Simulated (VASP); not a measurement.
# Y2H2C (P-3m1) in VASP: notebook, part 2 of 3

VASP 6.6.1. The steps go on from the part before.

### 3 Single point, PBEsol (strain -0.080 along x and y, +0.080 along z)

INCAR

```
SYSTEM = Y2H2C
ALGO = Normal
EDIFF = 1E-6
ENCUT = 520
GGA = PS
ISIF = 2
ISMEAR = 0
LASPH = .True.
LCHARG = .False.
LREAL = .False.
LWAVE = .False.
NBANDS = 22
NELM = 60
PREC = Accurate
SIGMA = 0.15
```

KPOINTS

```
k-points
0
Gamma
  18 18 8
  0 0 0
```

POSCAR

```
Y2H2C
1.0
    3.3631510176      0.0000000000      0.0000000000
   -1.6815755088      2.9125742180      0.0000000000
    0.0000000000      0.0000000000      6.4770840000
Y H C
2 2 1
Direct
    0.3333333333      0.6666666667      0.2265000000
    0.6666666667      0.3333333333      0.7735000000
    0.3333333333      0.6666666667      0.6070000000
    0.6666666667      0.3333333333      0.3930000000
    0.0000000000      0.0000000000      0.0000000000
```

Potentials or basis: VASP PAW PBE potentials, release 64 (Y_sv, H, C).

Run with:

```sh
cat potpaw_PBE.64/Y_sv/POTCAR potpaw_PBE.64/H/POTCAR potpaw_PBE.64/C/POTCAR > POTCAR
mpirun -np 1 vasp_std > vasp.out
```

OUTCAR:

```text
SYSTEM = Y2H2C
   EDIFF = 1E-6
   ENCUT = 520
   GGA = PS
   ISIF = 2
   ISMEAR = 0
   LASPH = .True.
   LREAL = .False.
   NELM = 60
   PREC = Accurate

 ion  position               nearest neighbor table
   1  0.333  0.667  0.227-   4 2.22   4 2.22   4 2.22   5 2.43   5 2.43   5 2.43   3 2.46   2 3.52
                             2 3.52   2 3.52   2 4.04   2 4.04   2 4.04
   2  0.667  0.333  0.773-   3 2.22   3 2.22   3 2.22   5 2.43   5 2.43   5 2.43   4 2.46   1 3.52
                             1 3.52   1 3.52   1 4.04   1 4.04   1 4.04
   3  0.333  0.667  0.607-   2 2.22   2 2.22   2 2.22   1 2.46
   4  0.667  0.333  0.393-   1 2.22   1 2.22   1 2.22   2 2.46
   5  0.000  0.000  0.000-   1 2.43   2 2.43   1 2.43   2 2.43   2 2.43   1 2.43

  LATTYP: Found a hexagonal cell.
 ALAT       =     3.3631510176
 C/A-ratio  =     1.9258974593

  Lattice vectors:

 A1 = (   3.3631510176,   0.0000000000,   0.0000000000)
 A2 = (  -1.6815755088,   2.9125742180,   0.0000000000)
 A3 = (   0.0000000000,   0.0000000000,   6.4770840000)

Analysis of symmetry for initial positions (statically):
=====================================================================
 Subroutine PRICEL returns:
 Original cell was already a primitive cell.

 Routine SETGRP: Setting up the symmetry group for a
 hexagonal supercell.

 Subroutine GETGRP returns: Found 12 space group operations
 (whereof 12 operations were pure point group operations)
 out of a pool of 24 trial point group operations.

The static configuration has the point symmetry D_3d.

Analysis of symmetry for dynamics (positions and initial velocities):
=====================================================================
 Subroutine PRICEL returns:
 Original cell was already a primitive cell.

 Routine SETGRP: Setting up the symmetry group for a
 hexagonal supercell.

 Subroutine GETGRP returns: Found 12 space group operations
 (whereof 12 operations were pure point group operations)
 out of a pool of 24 trial point group operations.

The dynamic configuration has the point symmetry D_3d.

 Subroutine INISYM returns: Found 12 space group operations
 (whereof 12 operations are pure point group operations),
 and found     1 'primitive' translations

----------------------------------------------------------------------------------------

                                     Primitive cell

  volume of cell :      63.4458

  direct lattice vectors                    reciprocal lattice vectors
     3.363151018  0.000000000  0.000000000     0.297340201  0.171669445  0.000000000
    -1.681575509  2.912574218  0.000000000     0.000000000  0.343338890  0.000000000
     0.000000000  0.000000000  6.477084000     0.000000000  0.000000000  0.154390463

  length of vectors
     3.363151018  3.363151018  6.477084000     0.343338890  0.343338890  0.154390463

  position of ions in fractional coordinates (direct lattice)
     0.333333333  0.666666667  0.226500000
     0.666666667  0.333333333  0.773500000
     0.333333333  0.666666667  0.607000000
     0.666666667  0.333333333  0.393000000
[... 32 lines left out ...]
 ===========================================

 Found    266 irreducible k-points:

 Following reciprocal coordinates:
            Coordinates               Weight
  0.000000  0.000000  0.000000      1.000000
  0.055556  0.000000  0.000000      6.000000
  0.111111  0.000000  0.000000      6.000000
  0.166667 -0.000000  0.000000      6.000000
  0.222222  0.000000  0.000000      6.000000
  0.277778  0.000000  0.000000      6.000000
[... 16 lines left out ...]
  0.333333  0.111111  0.000000     12.000000
  0.388889  0.111111  0.000000     12.000000
 [... further k-points ...]
   k-points           NKPTS =    266   k-points in BZ     NKDIM =    266   number of bands    NBANDS=     22
   number of dos      NEDOS =    301   number of ions     NIONS =      5
   total plane-waves  NPLWV =  37632
   dimension x,y,z NGX =    28 NGY =   28 NGZ =   48
   dimension x,y,z NGXF=    56 NGYF=   56 NGZF=   96
   ions per type =               2   2   1
   NGX,Y,Z   is equivalent  to a cutoff of  13.84, 13.84, 12.32 a.u.
   NGXF,Y,Z  is equivalent  to a cutoff of  27.68, 27.68, 24.64 a.u.
 SYSTEM =  Y2H2C
   PREC   = accura    normal or accurate (medium, high low for compatibility)
   ISTART =      0    job   : 0-new  1-cont  2-samecut
   ICHARG =      2    charge: 1-file 2-atom 10-const
   ISPIN  =      1    spin polarized calculation?
   LNONCOLLINEAR =      F non collinear calculations
   LSORBIT =      F    spin-orbit coupling
   LASPH  =      T    aspherical Exc in radial PAW
   ENCUT  =  520.0 eV  38.22 Ry    6.18 a.u.   6.25  6.25 12.04*2*pi/ulx,y,z
   NELM   =     60;   NELMIN=  2; NELMDL= -5     # of ELM steps
   EDIFF  = 0.1E-05   stopping-criterion for ELM
   LREAL  =      F    real-space projection
   EDIFFG = 0.1E-04   stopping-criterion for IOM
   NSW    =      0    number of steps for IOM
   IBRION =     -1    ionic relax: 0-MD 1-quasi-New 2-CG
   NFREE  =      0    steps in history (QN), initial steepest desc. (CG)
   ISIF   =      2    stress and relaxation
   ISYM   =      2    0-nonsym 1-usesym 2-fastsym
   POTIM  = 0.5000    time-step for ionic-motion
   TEBEG  =    0.0;   TEEND  =   0.0 temperature during run
   PSTRESS=    0.0 pullay stress
   NELECT =      28.0000    total number of electrons
   NUPDOWN=      -1.0000    fix difference up-down
   EMIN   =  10.00;   EMAX   =-10.00  energy-range for DOS
   EFERMI =   0.00;   METHOD = LEGACY
   ISMEAR =     0;   SIGMA  =   0.15  broadening in eV -4-tet -1-fermi 0-gaus
   EFERMI_NEDOS =   21; number of points for ismear=-14 and -15
   IALGO  =     38    algorithm
   IMIX   =      4    mixing-type and parameters
     AMIX     =   0.40;   BMIX     =  1.00
     AMIX_MAG =   1.60;   BMIX_MAG =  1.00
  volume/ion in A,a.u.               =      12.69        85.63
  Fermi-wavevector in a.u.,A,eV,Ry     =   1.246407  2.355368 21.137064  1.553530
  Thomas-Fermi vector in A             =   2.380586
   LORBIT       =      0    0 simple, 1 ext, 2 COOP (PROOUT), +10 PAW based schemes
   GGA     = PS    functional components
   LHFCALC =     F    Hartree Fock is set to
   AEXX    =    0.0000 exact exchange contribution
   IVDW    =     0    specifies the selected vdW correction
   LEPSILON=     F    determine dielectric tensor
   LRPA    =     F    only Hartree local field effects (RPA)
 non-spin polarized calculation
 Gauss-broadening in eV      SIGMA  =   0.15
  energy-cutoff  :      520.00
  volume of cell :       63.45
 maximum number of plane-waves:      1729
 NGX is ok and might be reduce to    28
   NGX = 13   NGY = 13   NGZ = 25

 number of electron      28.0000001 magnetization

 Free energy of the ion-electron system (eV)
  ---------------------------------------------------
  ext. energy  EPLUGINS =         0.00000000
  ---------------------------------------------------
  free energy    TOTEN  =       -32.11035216 eV

  energy without entropy =      -32.08474964  energy(sigma->0) =      -32.09755090

 E-fermi :   3.4145     XC(G=0): -10.7181

 val. band max:        3.3937029581   @ k =   0.4444   0.0556   0.2500
 cond. band min:       3.4214600153   @ k =   0.0000   0.0556   0.1250
 fundamental gap:      0.0277570572
 Fermi energy:         3.4145339291

 k-point     1 :       0.0000    0.0000    0.0000
  band No.  band energies     occupation
      1     -37.6023      2.00000
      2     -37.5452      2.00000
      3     -18.1049      2.00000
      4     -17.4587      2.00000
      5     -17.2976      2.00000
      6     -17.2976      2.00000
[... 589 lines left out ...]
     21      10.1698      0.00000
     22      10.7222      0.00000

 [... further k-points ...]

------------------------ aborting loop because EDIFF is reached ----------------------------------------

  FORCE on cell =-STRESS in cart. coord.  units (eV):
  Direction    XX          YY          ZZ          XY          YZ          ZX
  --------------------------------------------------------------------------------------
  -------------------------------------------------------------------------------------
  Total        6.7678714      6.7678714     -3.6165349      0.0000000      0.0000000      0.0000000
  in kB      170.9069724    170.9069724    -91.3272416      0.0000000      0.0000000      0.0000000
  external PRESSURE =      83.4955677 kB  Pullay stress =       0.0000000 kB

 VOLUME and BASIS-vectors are now :
 -----------------------------------------------------------------------------
  energy-cutoff  :      520.00
  volume of cell :       63.45
      direct lattice vectors                 reciprocal lattice vectors
     3.363151018  0.000000000  0.000000000     0.297340201  0.171669445  0.000000000
    -1.681575509  2.912574218  0.000000000     0.000000000  0.343338890  0.000000000
     0.000000000  0.000000000  6.477084000     0.000000000  0.000000000  0.154390463

 POSITION                                       TOTAL-FORCE (eV/Angst)
 -----------------------------------------------------------------------------------
     -0.00000      1.94172      1.46706        -0.000000      0.000000     -0.568143
      1.68158      0.97086      5.01002         0.000000     -0.000000      0.568143
     -0.00000      1.94172      3.93159        -0.000000      0.000000     -0.134954
      1.68158      0.97086      2.54549        -0.000000     -0.000000      0.134954
      0.00000      0.00000      0.00000        -0.000000      0.000000     -0.000000
 -----------------------------------------------------------------------------------
    total drift:                                0.000000     -0.000000      0.000000

  FREE ENERGIE OF THE ION-ELECTRON SYSTEM (eV)
  ---------------------------------------------------
  free  energy   TOTEN  =       -32.1103521612 eV

  energy  without entropy=      -32.0847496408  energy(sigma->0) =      -32.09755090
```

OSZICAR:

```text
N       E                     dE             d eps       ncg     rms          rms(c)
DAV:   1     0.111392900392E+03    0.11139E+03   -0.14104E+04 11704   0.125E+03
DAV:   2    -0.274283098668E+02   -0.13882E+03   -0.13293E+03 14568   0.280E+02
DAV:   3    -0.374233148510E+02   -0.99950E+01   -0.99329E+01 19208   0.530E+01
DAV:   4    -0.378530398849E+02   -0.42973E+00   -0.42933E+00 16048   0.998E+00
DAV:   5    -0.378597479768E+02   -0.67081E-02   -0.67078E-02 16642   0.118E+00    0.529E+01
DAV:   6    -0.325144068254E+02    0.53453E+01   -0.33106E+01 13472   0.240E+01    0.396E+01
DAV:   7    -0.324414229814E+02    0.72984E-01   -0.63882E+00 13356   0.973E+00    0.235E+01
DAV:   8    -0.321801142654E+02    0.26131E+00   -0.29172E+00 14692   0.737E+00    0.675E+00
DAV:   9    -0.321141365051E+02    0.65978E-01   -0.36444E-01 13672   0.298E+00    0.219E+00
DAV:  10    -0.321109128957E+02    0.32236E-02   -0.52510E-02 14496   0.127E+00    0.666E-01
DAV:  11    -0.321105521513E+02    0.36074E-03   -0.79054E-03 13928   0.492E-01    0.300E-01
DAV:  12    -0.321103496471E+02    0.20250E-03   -0.84406E-04 16910   0.188E-01    0.117E-01
DAV:  13    -0.321103611417E+02   -0.11495E-04   -0.24563E-04 15696   0.795E-02    0.101E-01
DAV:  14    -0.321103538402E+02    0.73015E-05   -0.26494E-05 14074   0.309E-02    0.422E-02
DAV:  15    -0.321103527112E+02    0.11290E-05   -0.28640E-06 12602   0.114E-02    0.153E-02
DAV:  16    -0.321103521612E+02    0.55001E-06   -0.11616E-06 10518   0.699E-03
   1 F= -.32110352E+02 E0= -.32097551E+02  d E =-.256025E-01
```

stdout:

```text
POSCAR found type information on POSCAR Y H C
 POSCAR found :  3 types and       5 ions
 scaLAPACK will be used
 -----------------------------------------------------------------------------
|                                                                             |
|                                                                             |
|     You enforced a specific xc type in the INCAR file but a different       |
|     I HOPE YOU KNOW WHAT YOU ARE DOING!                                     |
|                                                                             |
 -----------------------------------------------------------------------------

 LDA part: xc-table for (Slater+PW92), standard interpolation
 POSCAR, INCAR and KPOINTS ok, starting setup
 FFT: planning ... GRIDC
 FFT: planning ... GRID_SOFT
 FFT: planning ... GRID
 WAVECAR not read
 entering main loop
```

It took 2.8 min on 1 thread of Intel Xeon 6975P-C (Granite Rapids), shared host; peak memory 0.49 GiB.

Results:

```
Free energy            : -32.1104 eV
Pressure               : 8.3 GPa
Largest force          : 0.568 eV/Å
Band gap on the k mesh : zero (bands 14 and 15 overlap by 0.92 eV)
```

Forces on the atoms (eV/Å):
```
Y    0.000  0.000 -0.568
Y    0.000  0.000  0.568
H    0.000  0.000 -0.135
H    0.000  0.000  0.135
C    0.000  0.000  0.000
```

Stress tensor (GPa, compression positive):
```
17.09  0.00  0.00
 0.00 17.09  0.00
 0.00  0.00 -9.13
```

Levels at points of the mesh, in eV from the Fermi level:
| k point | band 10 | band 11 | band 12 | band 13 | band 14 | band 15 | band 16 | band 17 | band 18 | band 19 |
| --- | --- | --- | --- | --- | --- | --- | --- | --- | --- | --- |
| (0.00, 0.00, 0.00) | -5.26 | -4.31 | -0.13 | -0.13 | 0.60 | 1.29 | 3.06 | 3.06 | 4.64 | 4.64 |
| (0.50, 0.00, 0.00) | -4.58 | -3.17 | -2.07 | -0.86 | -0.53 | -0.31 | 3.59 | 4.71 | 5.24 | 5.66 |
| (0.00, 0.00, 0.50) | -6.34 | -2.58 | -1.83 | -0.18 | -0.18 | 2.92 | 2.92 | 4.05 | 4.16 | 5.20 |
| (0.50, 0.00, 0.50) | -3.89 | -3.62 | -2.75 | -0.77 | -0.20 | 0.26 | 2.38 | 4.32 | 4.57 | 6.29 |

Caveat: the cell differs from its parent crystal (strain -0.080 along x and y, +0.080 along z); the stress differs along the axes, from -9 to 17 GPa; the PAW data sets were made with another functional, which shifts forces and pressure a little.

[end of part 2 of 3]

The gap in the log of VASP goes by the Fermi energy; the results here count the filled bands.